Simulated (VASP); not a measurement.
# Hf8PN7 (a cell with a defect) in VASP: further runs

The runs below take Hf8PN7 (a cell with a defect) through single point, relaxation of the atoms, with PBEsol.

Program: VASP 6.6.1. These are calculated values, not measurements. Logs are shortened: lines on timing, memory, paths and dates and some standing lists are left out, and cuts for length are marked.

## Step 1: The cell of the first run

The cell holds a defect, 16 atoms: a = 6.268 Å, b = 6.268 Å, c = 5.417 Å, α = 90.00°, β = 90.00°, γ = 120.00°.

## Step 2: Single point, PBEsol

Contents of INCAR:

```
PREC     = Accurate       # precision mode
ENCUT    = 520            # plane-wave cutoff, eV
EDIFF    = 1E-6           # SCF threshold, eV
ISMEAR   = -1             # smearing method
SIGMA    = 0.1            # smearing width, eV
LREAL    = False          # projectors in reciprocal space
LASPH    = True           # aspherical terms in the spheres
NELM     = 120            # most SCF steps
ALGO     = Normal         # electronic algorithm
ISIF     = 2              # what is computed and relaxed
LWAVE    = False          # write WAVECAR
LCHARG   = True           # write CHGCAR
GGA      = PS             # functional
LELF     = True           # ELF
LVHAR    = True         
NBANDS   = 74             # bands
GGA_COMPAT= False
```

Contents of KPOINTS:

```
Automatic mesh
0
Gamma
  2 2 2
```

Contents of POSCAR:

```
Hf8PN7
1.0
    6.2678160680      0.0000000000      0.0000000000
   -3.1339080340      5.4280879411      0.0000000000
    0.0000000000      0.0000000000      5.4167680000
Hf N P
8 7 1
Direct
    0.3497896365      0.1748948183      0.7680213181
    0.1748948183      0.3497896365      0.2319786819
    0.3333333333      0.6666666667      0.7371710959
    0.1748948183      0.8251051817      0.2319786819
    0.8251051817      0.1748948183      0.7680213181
    0.6666666667      0.3333333333      0.2628289041
    0.8251051817      0.6502103635      0.7680213181
    0.6502103635      0.8251051817      0.2319786819
    0.0000000000      0.0000000000      0.0000000000
    0.0000000000      0.5000000000      0.0000000000
    0.0000000000      0.5000000000      0.5000000000
    0.5000000000      0.0000000000      0.0000000000
    0.5000000000      0.0000000000      0.5000000000
    0.5000000000      0.5000000000      0.0000000000
    0.5000000000      0.5000000000      0.5000000000
    0.0000000000      0.0000000000      0.5000000000
```

Potentials or basis: VASP PAW PBE potentials, release 64 (Hf_pv, N, P).

Run with:

```sh
$ cat potpaw_PBE.64/Hf_pv/POTCAR potpaw_PBE.64/N/POTCAR potpaw_PBE.64/P/POTCAR > POTCAR
$ mpirun -np 1 vasp_std > vasp.out
```

OUTCAR:

```text
PREC = Accurate
   ENCUT = 520
   EDIFF = 1E-6
   ISMEAR = -1
   LREAL = False
   LASPH = True
   NELM = 120
   ISIF = 2
   GGA = PS

 ion  position               nearest neighbor table
   1  0.350  0.175  0.768-  14 2.17  12 2.17   9 2.28  15 2.29  13 2.29  16 2.39   7 2.98   5 2.98
                             3 3.14   3 3.14   2 3.15   4 3.15   6 3.18   6 3.23   7 3.29   5 3.29
   2  0.175  0.350  0.232-  14 2.17  10 2.17   9 2.28  15 2.29  11 2.29  16 2.39   4 2.98   8 2.98
                             6 3.14   6 3.14   1 3.15   5 3.15   3 3.18   3 3.23   4 3.29   8 3.29
   3  0.333  0.667  0.737-  13 2.22  11 2.22  15 2.22  12 2.30  10 2.30  14 2.30   1 3.14   5 3.14
                             5 3.14   1 3.14   7 3.14   7 3.14   4 3.18   2 3.18   8 3.18   4 3.23
   4  0.175  0.825  0.232-  10 2.17  12 2.17   9 2.28  11 2.29  13 2.29  16 2.39   2 2.98   8 2.98
                             6 3.14   6 3.14   1 3.15   7 3.15   3 3.18   3 3.23   2 3.29   8 3.29
   5  0.825  0.175  0.768-  10 2.17  12 2.17   9 2.28  11 2.29  13 2.29  16 2.39   7 2.98   1 2.98
                             3 3.14   3 3.14   8 3.15   2 3.15   6 3.18   6 3.23   7 3.29   1 3.29
   6  0.667  0.333  0.263-  13 2.22  11 2.22  15 2.22  12 2.30  10 2.30  14 2.30   8 3.14   4 3.14
                             4 3.14   8 3.14   2 3.14   2 3.14   5 3.18   7 3.18   1 3.18   5 3.23
   7  0.825  0.650  0.768-  14 2.17  10 2.17   9 2.28  15 2.29  11 2.29  16 2.39   1 2.98   5 2.98
                             3 3.14   3 3.14   8 3.15   4 3.15   6 3.18   6 3.23   5 3.29   1 3.29
   8  0.650  0.825  0.232-  14 2.17  12 2.17   9 2.28  15 2.29  13 2.29  16 2.39   2 2.98   4 2.98
                             6 3.14   6 3.14   7 3.15   5 3.15   3 3.18   3 3.23   2 3.29   4 3.29
   9  0.000  0.000  0.000-   2 2.28   7 2.28   1 2.28   8 2.28   4 2.28   5 2.28
  10  0.000  0.500  0.000-   4 2.17   5 2.17   2 2.17   7 2.17   6 2.30   3 2.30
  11  0.000  0.500  0.500-   3 2.22   6 2.22   5 2.29   4 2.29   2 2.29   7 2.29
  12  0.500  0.000  0.000-   4 2.17   5 2.17   1 2.17   8 2.17   6 2.30   3 2.30
  13  0.500  0.000  0.500-   3 2.22   6 2.22   5 2.29   4 2.29   1 2.29   8 2.29
  14  0.500  0.500  0.000-   1 2.17   8 2.17   7 2.17   2 2.17   3 2.30   6 2.30
  15  0.500  0.500  0.500-   3 2.22   6 2.22   1 2.29   8 2.29   7 2.29   2 2.29
  16  0.000  0.000  0.500-   2 2.39   7 2.39   1 2.39   8 2.39   4 2.39   5 2.39

  LATTYP: Found a hexagonal cell.
 ALAT       =     6.2678160680
 C/A-ratio  =     0.8642193615

  Lattice vectors:

 A1 = (   6.2678160680,   0.0000000000,   0.0000000000)
 A2 = (  -3.1339080340,   5.4280879411,   0.0000000000)
 A3 = (   0.0000000000,   0.0000000000,   5.4167680000)

Analysis of symmetry for initial positions (statically):
=====================================================================
 Subroutine PRICEL returns:
 Original cell was already a primitive cell.

 Routine SETGRP: Setting up the symmetry group for a
 hexagonal supercell.

 Subroutine GETGRP returns: Found 12 space group operations
 (whereof 12 operations were pure point group operations)
 out of a pool of 24 trial point group operations.

The static configuration has the point symmetry D_3d.

Analysis of symmetry for dynamics (positions and initial velocities):
=====================================================================
 Subroutine PRICEL returns:
 Original cell was already a primitive cell.

 Routine SETGRP: Setting up the symmetry group for a
 hexagonal supercell.

 Subroutine GETGRP returns: Found 12 space group operations
 (whereof 12 operations were pure point group operations)
 out of a pool of 24 trial point group operations.

The dynamic configuration has the point symmetry D_3d.

 Subroutine INISYM returns: Found 12 space group operations
 (whereof 12 operations are pure point group operations),
 and found     1 'primitive' translations

----------------------------------------------------------------------------------------

                                     Primitive cell

  volume of cell :     184.2907

  direct lattice vectors                    reciprocal lattice vectors
     6.267816068  0.000000000  0.000000000     0.159545205  0.092113467  0.000000000
    -3.133908034  5.428087941  0.000000000     0.000000000  0.184226934  0.000000000
     0.000000000  0.000000000  5.416768000     0.000000000  0.000000000  0.184611931

  length of vectors
     6.267816068  6.267816068  5.416768000     0.184226934  0.184226934  0.184611931

  position of ions in fractional coordinates (direct lattice)
     0.349789636  0.174894818  0.768021318
     0.174894818  0.349789636  0.231978682
     0.333333333  0.666666667  0.737171096
     0.174894818  0.825105182  0.231978682
     0.825105182  0.174894818  0.768021318
     0.666666667  0.333333333  0.262828904
[... 8 lines left out ...]
     0.500000000  0.500000000  0.500000000
     0.000000000  0.000000000  0.500000000

  ion indices of the primitive-cell ions
   primitive index   ion index
                 1           1
                 2           2
                 3           3
                 4           4
                 5           5
                 6           6
[... 8 lines left out ...]
                15          15
                16          16

----------------------------------------------------------------------------------------

 KPOINTS: Automatic mesh

Automatic generation of k-mesh.
 Grid dimensions read from file:
 generate k-points for:    2    2    2

 Generating k-lattice:

  Cartesian coordinates                     Fractional coordinates (reciprocal lattice)
     0.079772603  0.046056734  0.000000000     0.500000000  0.000000000  0.000000000
     0.000000000  0.092113467  0.000000000     0.000000000  0.500000000  0.000000000
     0.000000000  0.000000000  0.092305965     0.000000000  0.000000000  0.500000000

  Length of vectors
     0.092113467  0.092113467  0.092305965

  Shift w.r.t. Gamma in fractional coordinates (k-lattice)
     0.000000000  0.000000000  0.000000000

 Subroutine IBZKPT returns following result:
 ===========================================

 Found      4 irreducible k-points:

 Following reciprocal coordinates:
            Coordinates               Weight
  0.000000  0.000000  0.000000      1.000000
  0.500000  0.000000  0.000000      3.000000
  0.000000  0.000000  0.500000      1.000000
  0.500000  0.000000  0.500000      3.000000
   k-points           NKPTS =      4   k-points in BZ     NKDIM =      4   number of bands    NBANDS=     74
   number of dos      NEDOS =    301   number of ions     NIONS =     16
   total plane-waves  NPLWV =  92160
   dimension x,y,z NGX =    48 NGY =   48 NGZ =   40
   dimension x,y,z NGXF=    96 NGYF=   96 NGZF=   80
   ions per type =               8   7   1
   NGX,Y,Z   is equivalent  to a cutoff of  12.73, 12.73, 12.28 a.u.
   NGXF,Y,Z  is equivalent  to a cutoff of  25.46, 25.46, 24.55 a.u.
 SYSTEM =  unknown system
   PREC   = accura    normal or accurate (medium, high low for compatibility)
   ISTART =      0    job   : 0-new  1-cont  2-samecut
   ICHARG =      2    charge: 1-file 2-atom 10-const
   ISPIN  =      1    spin polarized calculation?
   LNONCOLLINEAR =      F non collinear calculations
   LSORBIT =      F    spin-orbit coupling
   LASPH  =      T    aspherical Exc in radial PAW
   ENCUT  =  520.0 eV  38.22 Ry    6.18 a.u.  11.65 11.65 10.07*2*pi/ulx,y,z
   NELM   =    120;   NELMIN=  2; NELMDL= -5     # of ELM steps
   EDIFF  = 0.1E-05   stopping-criterion for ELM
   LREAL  =      F    real-space projection
   EDIFFG = 0.1E-04   stopping-criterion for IOM
   NSW    =      0    number of steps for IOM
   IBRION =     -1    ionic relax: 0-MD 1-quasi-New 2-CG
   NFREE  =      0    steps in history (QN), initial steepest desc. (CG)
   ISIF   =      2    stress and relaxation
   ISYM   =      2    0-nonsym 1-usesym 2-fastsym
   POTIM  = 0.5000    time-step for ionic-motion
   TEBEG  =    0.0;   TEEND  =   0.0 temperature during run
   PSTRESS=    0.0 pullay stress
   NELECT =     120.0000    total number of electrons
   NUPDOWN=      -1.0000    fix difference up-down
   EMIN   =  10.00;   EMAX   =-10.00  energy-range for DOS
   EFERMI =   0.00;   METHOD = LEGACY
   ISMEAR =    -1;   SIGMA  =   0.10  broadening in eV -4-tet -1-fermi 0-gaus
   EFERMI_NEDOS =   21; number of points for ismear=-14 and -15
   IALGO  =     38    algorithm
   IMIX   =      4    mixing-type and parameters
     AMIX     =   0.40;   BMIX     =  1.00
     AMIX_MAG =   1.60;   BMIX_MAG =  1.00
  volume/ion in A,a.u.               =      11.52        77.73
  Fermi-wavevector in a.u.,A,eV,Ry     =   1.418951  2.681429 27.394277  2.013423
  Thomas-Fermi vector in A             =   2.540023
   LORBIT       =      0    0 simple, 1 ext, 2 COOP (PROOUT), +10 PAW based schemes
   GGA     = PS    functional components
   LHFCALC =     F    Hartree Fock is set to
   AEXX    =    0.0000 exact exchange contribution
   IVDW    =     0    specifies the selected vdW correction
   LEPSILON=     F    determine dielectric tensor
   LRPA    =     F    only Hartree local field effects (RPA)
 non-spin polarized calculation
  energy-cutoff  :      520.00
  volume of cell :      184.29
 maximum number of plane-waves:      5007
 NGX is ok and might be reduce to    48
   NGX = 23   NGY = 23   NGZ = 21

 number of electron     119.9999998 magnetization

 Free energy of the ion-electron system (eV)
  ---------------------------------------------------
  ext. energy  EPLUGINS =         0.00000000
  ---------------------------------------------------
  free energy    TOTEN  =      -175.81119864 eV

  energy without entropy =     -175.52083110  energy(sigma->0) =     -175.66601487

 E-fermi :   8.1160     XC(G=0): -12.9952

 val. band max:        8.1019607584   @ k =   0.0000   0.0000   0.5000
 cond. band min:       8.1426823438   @ k =   0.5000   0.0000   0.5000
 fundamental gap:      0.0407215854
 Fermi energy:         8.1159578282

 k-point     1 :       0.0000    0.0000    0.0000
  band No.  band energies     occupation
      1     -23.3540      2.00000
      2     -23.3503      2.00000
      3     -23.3503      2.00000
      4     -23.1495      2.00000
      5     -23.1495      2.00000
      6     -23.0910      2.00000
[... 64 lines left out ...]
     71      11.0613      0.00000
     72      11.1610      0.00000
[... 223 lines left out ...]
     71      11.6257      0.00000
     72      11.7640      0.00000
 [bands above 72 left out]

------------------------ aborting loop because EDIFF is reached ----------------------------------------

  FORCE on cell =-STRESS in cart. coord.  units (eV):
  Direction    XX          YY          ZZ          XY          YZ          ZX
  --------------------------------------------------------------------------------------
  -------------------------------------------------------------------------------------
  Total       15.5533533     15.5533533     22.2311083      0.0000000      0.0000000      0.0000000
  in kB      135.2169908    135.2169908    193.2717344      0.0000000      0.0000000      0.0000000
  external PRESSURE =     154.5685720 kB  Pullay stress =       0.0000000 kB

 VOLUME and BASIS-vectors are now :
 -----------------------------------------------------------------------------
  energy-cutoff  :      520.00
  volume of cell :      184.29
      direct lattice vectors                 reciprocal lattice vectors
     6.267816068  0.000000000  0.000000000     0.159545205  0.092113467  0.000000000
    -3.133908034  5.428087941  0.000000000     0.000000000  0.184226934  0.000000000
     0.000000000  0.000000000  5.416768000     0.000000000  0.000000000  0.184611931

 POSITION                                       TOTAL-FORCE (eV/Angst)
 -----------------------------------------------------------------------------------
      1.64431      0.94934      4.16019         0.061858      0.035714      0.012526
      0.00000      1.89869      1.25657         0.000000      0.071427     -0.012526
     -0.00000      3.61873      3.99308        -0.000000      0.000000      0.026012
     -1.48960      4.47874      1.25657         0.061858     -0.035714     -0.012526
      4.62350      0.94934      4.16019        -0.061858      0.035714      0.012526
      3.13391      1.80936      1.42368        -0.000000      0.000000     -0.026012
[... 8 lines left out ...]
      1.56695      2.71404      2.70838        -0.000000      0.000000     -0.000000
      0.00000      0.00000      2.70838        -0.000000      0.000000     -0.000000
 -----------------------------------------------------------------------------------
    total drift:                               -0.000000      0.000000      0.000000

  FREE ENERGIE OF THE ION-ELECTRON SYSTEM (eV)
  ---------------------------------------------------
  free  energy   TOTEN  =      -175.8111986423 eV

  energy  without entropy=     -175.5208310963  energy(sigma->0) =     -175.66601487
```

Run time: 75 s. Hardware: 1 thread of Intel Xeon Platinum 8559C (Emerald Rapids), shared host; peak memory 0.3 GiB.

Results:

| Property | Result |
| --- | --- |
| Free energy | -175.8112 eV |
| Pressure | 15.5 GPa |
| Largest force | 0.073 eV/Å |

Forces on the atoms (eV/Å):
```
Hf   0.062  0.036  0.013
Hf   0.000  0.071 -0.013
Hf   0.000  0.000  0.026
Hf   0.062 -0.036 -0.013
Hf  -0.062  0.036  0.013
Hf   0.000  0.000 -0.026
Hf   0.000 -0.071  0.013
Hf  -0.062 -0.036 -0.013
N    0.000  0.000  0.000
N    0.000  0.000  0.000
N    0.000  0.000  0.000
N    0.000  0.000  0.000
N    0.000  0.000  0.000
N    0.000  0.000  0.000
N    0.000  0.000  0.000
P    0.000  0.000  0.000
```

Caveat: the k points lie up to 0.58 Å⁻¹ apart; the PAW data sets were made with another functional, which shifts forces and pressure a little; spin-orbit coupling is left out, which moves the levels of the heavy elements.

## Step 3: Relaxation of the atoms, PBEsol

Contents of INCAR:

```
ALGO = Normal
EDIFF = 1E-7
EDIFFG = -0.05
ENCUT = 520
GGA = PS
GGA_COMPAT = F
IBRION = 2
ISIF = 2
ISMEAR = -1
LASPH = T
LCHARG = F
LREAL = F
LWAVE = F
NELM = 120
NELMIN = 4
NSW = 60
PREC = Accurate
SIGMA = 0.1
```

Contents of KPOINTS:

```
k-points
0
Gamma
  2 2 2
```

Contents of POSCAR:

```
Hf8PN7
1.0
    6.2678160680      0.0000000000      0.0000000000
   -3.1339080340      5.4280879411      0.0000000000
    0.0000000000      0.0000000000      5.4167680000
Hf N P
8 7 1
Direct
    0.3333333333      0.1666666667      0.7500000000
    0.1666666667      0.3333333333      0.2500000000
    0.3333333333      0.6666666667      0.7500000000
    0.1666666667      0.8333333333      0.2500000000
    0.8333333333      0.1666666667      0.7500000000
    0.6666666667      0.3333333333      0.2500000000
    0.8333333333      0.6666666667      0.7500000000
    0.6666666667      0.8333333333      0.2500000000
    0.0000000000      0.0000000000      0.0000000000
    0.0000000000      0.5000000000      0.0000000000
    0.0000000000      0.5000000000      0.5000000000
    0.5000000000      0.0000000000      0.0000000000
    0.5000000000      0.0000000000      0.5000000000
    0.5000000000      0.5000000000      0.0000000000
    0.5000000000      0.5000000000      0.5000000000
    0.0000000000      0.0000000000      0.5000000000
```

Potentials or basis: VASP PAW PBE potentials, release 64 (Hf_pv, N, P).

Run with:

```sh
$ cat potpaw_PBE.64/Hf_pv/POTCAR potpaw_PBE.64/N/POTCAR potpaw_PBE.64/P/POTCAR > POTCAR
$ mpirun -np 1 vasp_std > vasp.out
```

It took 8.4 min on 1 thread of Intel Xeon Platinum 8559C (Emerald Rapids), shared host; peak memory 0.31 GiB.

The run converged. Its results:

```yaml
Free_energy: -175.8116 eV
Energy_gained_by_relaxing: 86.5 meV/atom
Ionic_steps: 10
Pressure_after_relaxing: 15.5 GPa
Largest_force_after_relaxing: 0.010 eV/Å
Band_gap_on_the_k_mesh: zero (filled and empty bands overlap)
```

Forces in eV/Å, atoms in the order of the input:
```
Hf  -0.001  0.000  0.001
Hf   0.000 -0.001 -0.001
Hf   0.000  0.000  0.010
Hf  -0.001  0.000 -0.001
Hf   0.001  0.000  0.001
Hf   0.000  0.000 -0.010
Hf   0.000  0.001  0.001
Hf   0.001  0.000 -0.001
N    0.000  0.000  0.000
N    0.000  0.000  0.000
N    0.000  0.000  0.000
N    0.000  0.000  0.000
N    0.000  0.000  0.000
N    0.000  0.000  0.000
N    0.000  0.000  0.000
P    0.000  0.000  0.000
```

Stress tensor (GPa, compression positive):
```
13.57  0.00  0.00
 0.00 13.57  0.00
 0.00  0.00 19.28
```

Step by step:
```tsv
step	energy change (eV)	largest force (eV/Å)	pressure (GPa)
1	0.0000	3.7459	16.58
2	-0.7497	2.8403	16.94
3	-1.3081	0.4432	15.08
4	-1.3080	0.4607	15.10
5	-1.3466	0.3252	15.12
6	-1.3821	0.1053	15.57
7	-1.3843	0.0540	15.44
8	-1.3844	0.0554	15.45
9	-1.3839	0.0924	15.51
10	-1.3846	0.0096	15.47
```

Final structure:
```xyz
16
Lattice="6.2678 0.0000 0.0000 -3.1339 5.4281 0.0000 0.0000 0.0000 5.4168" Properties=species:S:1:pos:R:3 pbc="T T T"
Hf    1.6465    0.9506    4.1586
Hf    0.0000    1.9012    1.2582
Hf    0.0000    3.6187    3.9925
Hf   -1.4874    4.4775    1.2582
Hf    4.6213    0.9506    4.1586
Hf    3.1339    1.8094    1.4243
Hf    3.1339    3.5269    4.1586
Hf    1.4874    4.4775    1.2582
N     0.0000    0.0000    0.0000
N    -1.5670    2.7140    0.0000
N    -1.5670    2.7140    2.7084
N     3.1339    0.0000    0.0000
N     3.1339    0.0000    2.7084
N     1.5670    2.7140    0.0000
N     1.5670    2.7140    2.7084
P     0.0000    0.0000    2.7084
```

Levels at points of the mesh, in eV from the Fermi level:
| k point | band 56 | band 57 | band 58 | band 59 | band 60 | band 61 | band 62 | band 63 | band 64 | band 65 |
| --- | --- | --- | --- | --- | --- | --- | --- | --- | --- | --- |
| (0.00, 0.00, 0.00) | -2.24 | -2.24 | -2.03 | -0.62 | -0.28 | 0.62 | 0.62 | 1.38 | 1.68 | 1.68 |
| (0.50, 0.00, 0.00) | -2.28 | -1.82 | -1.42 | -1.26 | -0.80 | 1.04 | 1.22 | 1.50 | 1.86 | 2.19 |
| (0.00, 0.00, 0.50) | -3.12 | -0.49 | -0.49 | -0.12 | -0.12 | -0.02 | 0.33 | 2.03 | 2.10 | 2.82 |
| (0.50, 0.00, 0.50) | -3.11 | -0.62 | -0.37 | -0.05 | -0.02 | 0.04 | 0.06 | 0.28 | 0.43 | 2.40 |

Caveat: the k points lie up to 0.58 Å⁻¹ apart; the PAW data sets were made with another functional, which shifts forces and pressure a little; spin-orbit coupling is left out, which moves the levels of the heavy elements.
